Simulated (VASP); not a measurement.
**PtS (space group P4_2/mmc): computed properties**

These are r2SCAN meta-GGA, VASP's PBE PAW potentials (set 64) (plane waves; VASP) values and carry that method's errors.

| Item | Value |
|---|---|
| space group | P4_2/mmc (131) |
| cell | a = b = 3.4942 Å, c = 6.1160 Å, α = β = γ = 90.00° |
| volume per atom | 18.67 Å³/atom |
| band gap (over mesh and band path) | 0.69 eV |
| smallest direct gap (over mesh and band path) | 0.69 eV |
| band-edge character without spin-orbit coupling | direct, M to M |
| band gap with spin-orbit coupling | 0.60 eV |
| density | 10.10 g/cm³ |

```
CELL_PARAMETERS angstrom
      3.49423     0.00000     0.00000
      0.00000     3.49423     0.00000
      0.00000     0.00000     6.11601
ATOMIC_POSITIONS crystal
  Pt 0.50000 0.00000 0.50000
  Pt 0.00000 0.50000 0.00000
  S  0.00000 0.00000 0.75000
  S  0.00000 0.00000 0.25000
```

Measured: gap 0.80 eV (computed value off by -0.11 eV), as given by M. J. van Setten et al., Physical Review B (2017), arXiv:1709.07349. Unless said otherwise, spin-orbit coupling is left out, though it shifts the bands of the heavy elements here.

The structure comes from a computed database's PtS entry (P4_2/mmc), a phase known from measurement. It was relaxed first. Symmetry was kept, so distortions that lower it aren't found.
